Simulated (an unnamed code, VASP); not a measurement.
# PIr2: VASP beside the unnamed code, part 2 of 2

Wanted: the spread between two codes on one cell, functional and k mesh. The cell is taken from a series of VASP runs on this material, whose earlier steps may have relaxed, scaled or displaced it; both programs get it as it stands.

VASP 6.6.1 and the unnamed code.

So far: The structure; the unnamed code: relaxation of cell and atoms, PBEsol, spin-orbit coupling.

## 3. VASP: relaxation of cell and atoms, PBEsol, spin-orbit coupling

Level of this step: PBEsol, spin-orbit coupling; plane waves and PAW (Ir, P) (VASP).

The same cell, functional, mesh and smearing now go to VASP, with its own data sets and cutoff.

Lines of VASP's logs that name or quote its potential files are left out.

Contents of INCAR:

```
SYSTEM = PIr2
PREC = Accurate
ENCUT = 450
EDIFF = 1E-06
NELM = 100
ISMEAR = 1
SIGMA = 0.1
LREAL = .FALSE.
ALGO = Normal
GGA = PS
LNONCOLLINEAR = .TRUE.
MAGMOM = 0 0 0 0 0 0 0 0 0
NBANDS = 34
GGA_COMPAT = .FALSE.
LASPH = .TRUE.
LSORBIT = .TRUE.
LMAXMIX = 4
LORBIT = 11
LWAVE = .FALSE.
LCHARG = .FALSE.
KPAR = 2
IBRION = 2
NSW = 50
ISIF = 3
EDIFFG = -0.01
```

Contents of POSCAR:

```
PIr2
1.0
    0.0000000000      2.7675000000      2.7675000000
    2.7675000000      0.0000000000      2.7675000000
    2.7675000000      2.7675000000      0.0000000000
Ir P
2 1
Direct
    0.7500000000      0.7500000000      0.7500000000
    0.2500000000      0.2500000000      0.2500000000
    0.0000000000      0.0000000000      0.0000000000
```

Contents of KPOINTS:

```
Automatic mesh
0
Gamma
8 8 8
0 0 0
```

The projector-augmented-wave data sets are Ir and P (PBE family, release 64).

Run with:

```
$ mpirun -np 2 vasp_ncl
```

Numbers of over 12 decimals in the logs are rounded to 6 here.

The program printed:

```text
[banner, memory and clock lines left out]
running    2 mpi-ranks, on    1 nodes
 distrk:  each k-point on    1 cores,    2 groups
 distr:  one band on    1 cores,    1 groups

 POSCAR found type information on POSCAR IrP
 POSCAR found :  2 types and       3 ions
|                                                                             |
|               ----> ADVICE to this user running VASP <----                  |
|                                                                             |
|     You enforced a specific xc type in the INCAR file but a different       |
|     [... a line on the potential file left out ...]
|     I HOPE YOU KNOW WHAT YOU ARE DOING!                                     |
|                                                                             |

 LDA part: xc-table for (Slater+PW92), standard interpolation
 POSCAR, INCAR and KPOINTS ok, starting setup
 FFT: planning ... GRIDC
 FFT: planning ... GRID_SOFT
 FFT: planning ... GRID
 WAVECAR not read
 entering main loop
       N       E                     dE             d eps       ncg     rms          rms(c)
DAV:   1     0.199564435327E+03    0.19956E+03   -0.90922E+03  1972   0.116E+03
DAV:   2    -0.154700938273E+02   -0.21503E+03   -0.19956E+03  1978   0.369E+02
DAV:   3    -0.280718796362E+02   -0.12602E+02   -0.11908E+02  2488   0.929E+01
DAV:   4    -0.285234391911E+02   -0.45156E+00   -0.44837E+00  2482   0.174E+01
DAV:   5    -0.285397875444E+02   -0.16348E-01   -0.16323E-01  2586   0.311E+00    0.279E+01
DAV:   6    -0.275134862521E+02    0.10263E+01   -0.26578E+00  2882   0.193E+01    0.124E+01
DAV:   7    -0.274163833215E+02    0.97103E-01   -0.12414E-01  2420   0.302E+00    0.708E+00
DAV:   8    -0.273918436547E+02    0.24540E-01   -0.13512E-02  2390   0.710E-01    0.268E+00
DAV:   9    -0.273859921903E+02    0.58515E-02   -0.39831E-03  2346   0.425E-01    0.455E-01
DAV:  10    -0.273859234794E+02    0.68711E-04   -0.88539E-04  2232   0.199E-01    0.166E-01
DAV:  11    -0.273858686838E+02    0.54796E-04   -0.13273E-04  2446   0.157E-01    0.319E-02
DAV:  12    -0.273858647113E+02    0.39725E-05   -0.24350E-05  2342   0.359E-02    0.160E-02
DAV:  13    -0.273858648433E+02   -0.13201E-06   -0.75273E-07  1914   0.762E-03
   1 F= -.27385865E+02 E0= -.27386546E+02  d E =-.273859E+02  mag=    -0.0000     0.0000    -0.0000
 curvature:   0.00 expect dE= 0.000E+00 dE for cont linesearch  0.000E+00
 trial: gam= 0.00000 g(F)=  0.152E-50 g(S)=  0.487E-02 ort = 0.000E+00 (trialstep = 0.100E+01)
 search vector abs. value=  0.487E-02
 bond charge predicted
       N       E                     dE             d eps       ncg     rms          rms(c)
DAV:   1    -0.274116340574E+02   -0.25769E-01   -0.86240E-01  2066   0.120E+01    0.167E+00
DAV:   2    -0.273835139679E+02    0.28120E-01   -0.72713E-02  2278   0.362E+00    0.112E+00
DAV:   3    -0.273819578285E+02    0.15561E-02   -0.39435E-03  2340   0.515E-01    0.540E-01
DAV:   4    -0.273814682669E+02    0.48956E-03   -0.55800E-04  2128   0.143E-01    0.186E-01
DAV:   5    -0.273813683653E+02    0.99902E-04   -0.33500E-04  2298   0.117E-01    0.586E-02
DAV:   6    -0.273813712070E+02   -0.28417E-05   -0.28780E-05  2324   0.431E-02    0.228E-02
DAV:   7    -0.273813713541E+02   -0.14711E-06   -0.73819E-06  2396   0.330E-02
   2 F= -.27381371E+02 E0= -.27382046E+02  d E =0.449349E-02  mag=     0.0000    -0.0000     0.0000
 trial-energy change:    0.004493  1 .order    0.004320   -0.004869    0.013508
 step:   0.2542(harm=  0.2649)  dis= 0.00000  next Energy=   -27.386481 (dE=-0.616E-03)
 bond charge predicted
       N       E                     dE             d eps       ncg     rms          rms(c)
DAV:   1    -0.274031065696E+02   -0.21735E-01   -0.48102E-01  2066   0.900E+00    0.131E+00
DAV:   2    -0.273876817418E+02    0.15425E-01   -0.38765E-02  2250   0.263E+00    0.780E-01
DAV:   3    -0.273867682570E+02    0.91348E-03   -0.22845E-03  2432   0.402E-01    0.389E-01
DAV:   4    -0.273865215655E+02    0.24669E-03   -0.27500E-04  2122   0.102E-01    0.117E-01
DAV:   5    -0.273864743995E+02    0.47166E-04   -0.16944E-04  2222   0.799E-02    0.403E-02
DAV:   6    -0.273864792813E+02   -0.48818E-05   -0.14916E-05  2426   0.330E-02    0.167E-02
DAV:   7    -0.273864805571E+02   -0.12757E-05   -0.49411E-06  2402   0.261E-02    0.618E-03
DAV:   8    -0.273864808017E+02   -0.24459E-06   -0.33712E-07  1204   0.708E-03
   3 F= -.27386481E+02 E0= -.27387161E+02  d E =-.615958E-03  mag=     0.0000    -0.0000    -0.0000
 curvature:  -0.13 expect dE=-0.273E-07 dE for cont linesearch -0.273E-07
 trial: gam=-0.00646 g(F)=  0.162E-48 g(S)=  0.206E-06 ort = 0.317E-04 (trialstep = 0.851E+00)
 search vector abs. value=  0.109E-09
 reached required accuracy - stopping structural energy minimisation
```

OUTCAR, selected parts (step 3):

```text
ion  position               nearest neighbor table
   1  0.750  0.750  0.750-   3 2.40   3 2.40   3 2.40   3 2.40   2 2.77   2 2.77   2 2.77   2 2.77
                             2 2.77   2 2.77
   2  0.250  0.250  0.250-   3 2.40   3 2.40   3 2.40   3 2.40   1 2.77   1 2.77   1 2.77   1 2.77
                             1 2.77   1 2.77
   3  0.000  0.000  0.000-   1 2.40   1 2.40   1 2.40   1 2.40   2 2.40   2 2.40   2 2.40   2 2.40

  LATTYP: Found a face centered cubic cell.
 ALAT       =     5.5350000000

 Subroutine GETGRP returns: Found 48 space group operations
 (whereof 48 operations were pure point group operations)

The static configuration has the point symmetry O_h .

 Found     29 irreducible k-points:

   k-points           NKPTS =     29   k-points in BZ     NKDIM =     29   number of bands    NBANDS=     34

   dimension x,y,z NGX =    28 NGY =   28 NGZ =   28
   dimension x,y,z NGXF=    56 NGYF=   56 NGZF=   56

   ENCUT  =  450.0 eV  33.07 Ry    5.75 a.u.   6.77  6.77  6.77*2*pi/ulx,y,z

   NELECT =      23.0000    total number of electrons

 k-points in reciprocal lattice and weights: Automatic mesh
   0.00000000  0.00000000  0.00000000       0.002
   0.12500000  0.00000000  0.00000000       0.016
   0.25000000  0.00000000  0.00000000       0.016
   0.37500000  0.00000000  0.00000000       0.016
   0.50000000  0.00000000  0.00000000       0.008
   0.12500000  0.12500000  0.00000000       0.012
   0.25000000  0.12500000  0.00000000       0.047
   0.37500000  0.12500000  0.00000000       0.047
   0.50000000  0.12500000  0.00000000       0.047
[...]
-0.37500000  0.50000000  0.12500000       0.023
  -0.25000000  0.50000000  0.25000000       0.012

 average (electrostatic) potential at core
       1 -48.4465       2 -48.4465       3 -80.1437

 E-fermi :   9.7615

 k-point     1 :       0.0000    0.0000    0.0000
  band No.  band energies     occupation
    ...
     14       8.9963      1.00000
     15       8.9963      1.00000
     16       8.9963      1.00000
     17       9.6856      0.97873
     18       9.6856      0.97873
     19      10.1934     -0.00000
     20      10.1934     -0.00000
     21      11.2921     -0.00000
     22      11.2921     -0.00000
     23      11.2921     -0.00000
    ...

 k-point     2 :       0.1250    0.0000    0.0000
  band No.  band energies     occupation
    ...
     14       8.6394      1.00000
     15       8.7809      1.00000
     16       8.7809      1.00000
     17       9.2000      1.00000
     18       9.2000      1.00000
     19      10.4254     -0.00000
     20      10.4254     -0.00000
     21      10.6714     -0.00000
     22      10.6714     -0.00000
     23      10.7404     -0.00000
    ...

 k-point     3 :       0.2500    0.0000    0.0000
  band No.  band energies     occupation
    ...
     18       8.1820      1.00000
     19       9.2860      1.00000
     20       9.2860      1.00000
     21       9.4257      1.00001
     22       9.4257      1.00001
     23      10.3310     -0.00000
     24      10.3310     -0.00000
     25      11.9309      0.00000
     26      11.9309      0.00000
     27      13.9248      0.00000
    ...

  Total        0.0020660      0.0020660      0.0020660     -0.0000000     -0.0000000     -0.0000000
  in kB        0.0777784      0.0777784      0.0777784     -0.0000000     -0.0000000     -0.0000000
  external PRESSURE =       0.0777784 kB  Pullay stress =       0.0000000 kB

  energy-cutoff  :      450.00
  volume of cell :       42.56
      direct lattice vectors                 reciprocal lattice vectors
     0.000000000  2.771093798  2.771093798    -0.180434167  0.180434167  0.180434167
     2.771093798  0.000000000  2.771093798     0.180434167 -0.180434167  0.180434167
     2.771093798  2.771093798  0.000000000     0.180434167  0.180434167 -0.180434167

 POSITION                                       TOTAL-FORCE (eV/Angst)
 -----------------------------------------------------------------------------------
      4.15664      4.15664      4.15664         0.000000      0.000000      0.000000
      1.38555      1.38555      1.38555        -0.000000     -0.000000     -0.000000
      0.00000      0.00000      0.00000        -0.000000      0.000000      0.000000
 -----------------------------------------------------------------------------------
    total drift:                                0.000000     -0.000000     -0.000000

  FREE ENERGIE OF THE ION-ELECTRON SYSTEM (eV)
  ---------------------------------------------------
  free  energy   TOTEN  =       -27.3864808017 eV

  energy  without entropy=      -27.3885209893  energy(sigma->0) =      -27.38716086

 reached required accuracy - stopping structural energy minimisation

 Spin-Orbit-Coupling matrix elements
 Ion:    1  E_soc:     -0.6845942
 Ion:    2  E_soc:     -0.6845942
 Ion:    3  E_soc:     -0.0021022

 total charge
# of ion       s       p       d       tot
------------------------------------------
    1        0.631   0.715   7.252   8.597
    2        0.631   0.715   7.252   8.597
    3        0.947   1.393   0.000   2.340
--------------------------------------------------
tot          2.209   2.823  14.503  19.535

 magnetization (x)
# of ion       s       p       d       tot
------------------------------------------
    1       -0.000   0.000   0.000  -0.000
    2       -0.000   0.000   0.000  -0.000
    3        0.000  -0.000   0.000  -0.000
--------------------------------------------------
tot         -0.000   0.000   0.000  -0.000

 magnetization (y)
# of ion       s       p       d       tot
------------------------------------------
    1        0.000   0.000   0.000   0.000
    2        0.000   0.000   0.000   0.000
    3        0.000   0.000   0.000   0.000
--------------------------------------------------
tot          0.000   0.000   0.000   0.000

 magnetization (z)
# of ion       s       p       d       tot
------------------------------------------
    1       -0.000   0.000   0.000  -0.000
    2       -0.000   0.000   0.000  -0.000
    3        0.000   0.000   0.000   0.000
--------------------------------------------------
tot         -0.000   0.000   0.000  -0.000

[... 3 further parts left out ...]
```

CONTCAR:

```
PIr2
   1.00000000000000
     0.0000000000000000    2.7710937975347045    2.7710937975347045
     2.7710937975347045    0.0000000000000000    2.7710937975347045
     2.7710937975347045    2.7710937975347045    0.0000000000000000
  Ir              P
     2     1
Direct
     0.7500000000000000    0.7500000000000000    0.7500000000000000
     0.2500000000000000    0.2500000000000000    0.2500000000000000
     0.0000000000000000    0.0000000000000000    0.0000000000000000
```

## 4. Side by side

Known differences besides the potentials themselves: spin-orbit coupling enters by fully relativistic files in the unnamed code and inside the spheres in VASP; both relaxations stop at a tolerance, which leaves soft axes loose, and VASP keeps its plane-wave basis; the data sets hold 39 valence electrons in the unnamed code (fully relativistic PAW (standard-fr) files) and 23 in VASP; the cutoff is 420 eV in the unnamed code and 450 eV in VASP; the unnamed code makes its cores anew for this functional, VASP keeps those of its PBE data sets; the unnamed code adds a Pulay correction to the stress that steers its cell, VASP none. Total energies have different zeros and are not compared.

The two programs side by side:

```tsv
quantity	unnamed code	VASP	difference
volume (Å³)	42.36	42.56	-0.47 %
edge a after relaxation, in the typed setting (Å)	3.913	3.919	-0.16 %
```

The walks stopped with 0.00 GPa left in the unnamed code and 0.01 GPa in VASP; each walk ends within a tolerance, so the volume difference is uncertain by about these residues over the bulk modulus, most in soft cells.

## 5. Summary of results

| Item | Value |
| --- | --- |
| difference in volume (relaxation of cell and atoms, PBEsol, spin-orbit coupling) | -0.47 % |

The difference in volume is -0.47 % (relaxation of cell and atoms, PBEsol, spin-orbit coupling), within the 1.2 % picked in this series as the mark of a large difference, as far as the stopping tolerances let one tell. Such differences can come from data sets, numerical settings and the points named under the comparisons, not from the functional's error against experiment.

[Lines on the potential files, build, host, timing and source positions are cut from VASP's logs without a mark.]

[Logs are printed without paths, hosts, clocks, repeated set-up lines and the standing remarks that a program may print on its own settings, such as how far it seeks lower states.]

[Hosts, paths, dates, database ids (printed as entryN), source tags and the programs' standing remarks are cut or masked in the printed files.]
